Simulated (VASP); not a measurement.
Li2FeS2, 5 atoms in the cell. It takes space group P-3m1 (No. 164, trigonal). Conventional cell: a = 3.806 Å, b = 3.806 Å, c = 6.085 Å, α = 90.00°, β = 90.00°, γ = 120.00°. Fe (site symmetry -3m) has 6 S at 2.59 Å as nearest neighbours. S (site symmetry 3m) is surrounded by 4 Li at 2.35 to 2.54 Å and 3 Fe at 2.59 Å. Li (site symmetry 3m) is surrounded by 4 S at 2.35 to 2.54 Å. The cell comes from a database or a generator and needn't be the stable form of this composition.

| Item | Value |
| --- | --- |
| Program | VASP 6.6.1 |
| Task | relaxation of cell and atoms |
| Functional | PBE |
| Potentials or basis | VASP PAW PBE potentials, release 64 (Fe_GW, S_GW, Li_GW) |
| Cutoff | 900 eV |
| k mesh | 6 × 6 × 4 |
| Occupations | fermi-dirac, width 0.05 eV |
| Spin | collinear spin, ferromagnetic start |
| Starting moments | [3.0, 0.0, 0.0, 0.0, 0.0] μB |
| Further INCAR settings | ALGO = Normal; EDIFF = 1e-07; IBRION = 2; EDIFFG = -0.01; NSW = 60; ISIF = 3 |

Potentials or basis: VASP PAW PBE potentials, release 64 (Fe_GW, S_GW, Li_GW).

The run is started by

```sh
$ cat potpaw_PBE.64/Fe_GW/POTCAR potpaw_PBE.64/S_GW/POTCAR potpaw_PBE.64/Li_GW/POTCAR > POTCAR
$ mpirun -np 1 vasp_std > vasp.out
```

Hardware: 1 thread of AMD EPYC 9R45 96-Core Processor (Zen 5), with other jobs on the host.

Question: Estimate the wall time of this run.

Answer: Wall time 7.4 min on 1 thread of AMD EPYC 9R45 96-Core Processor (Zen 5) (shared host), peak memory 0.45 GiB. Counts: scf iterations 56, k points 24, ion steps 6.
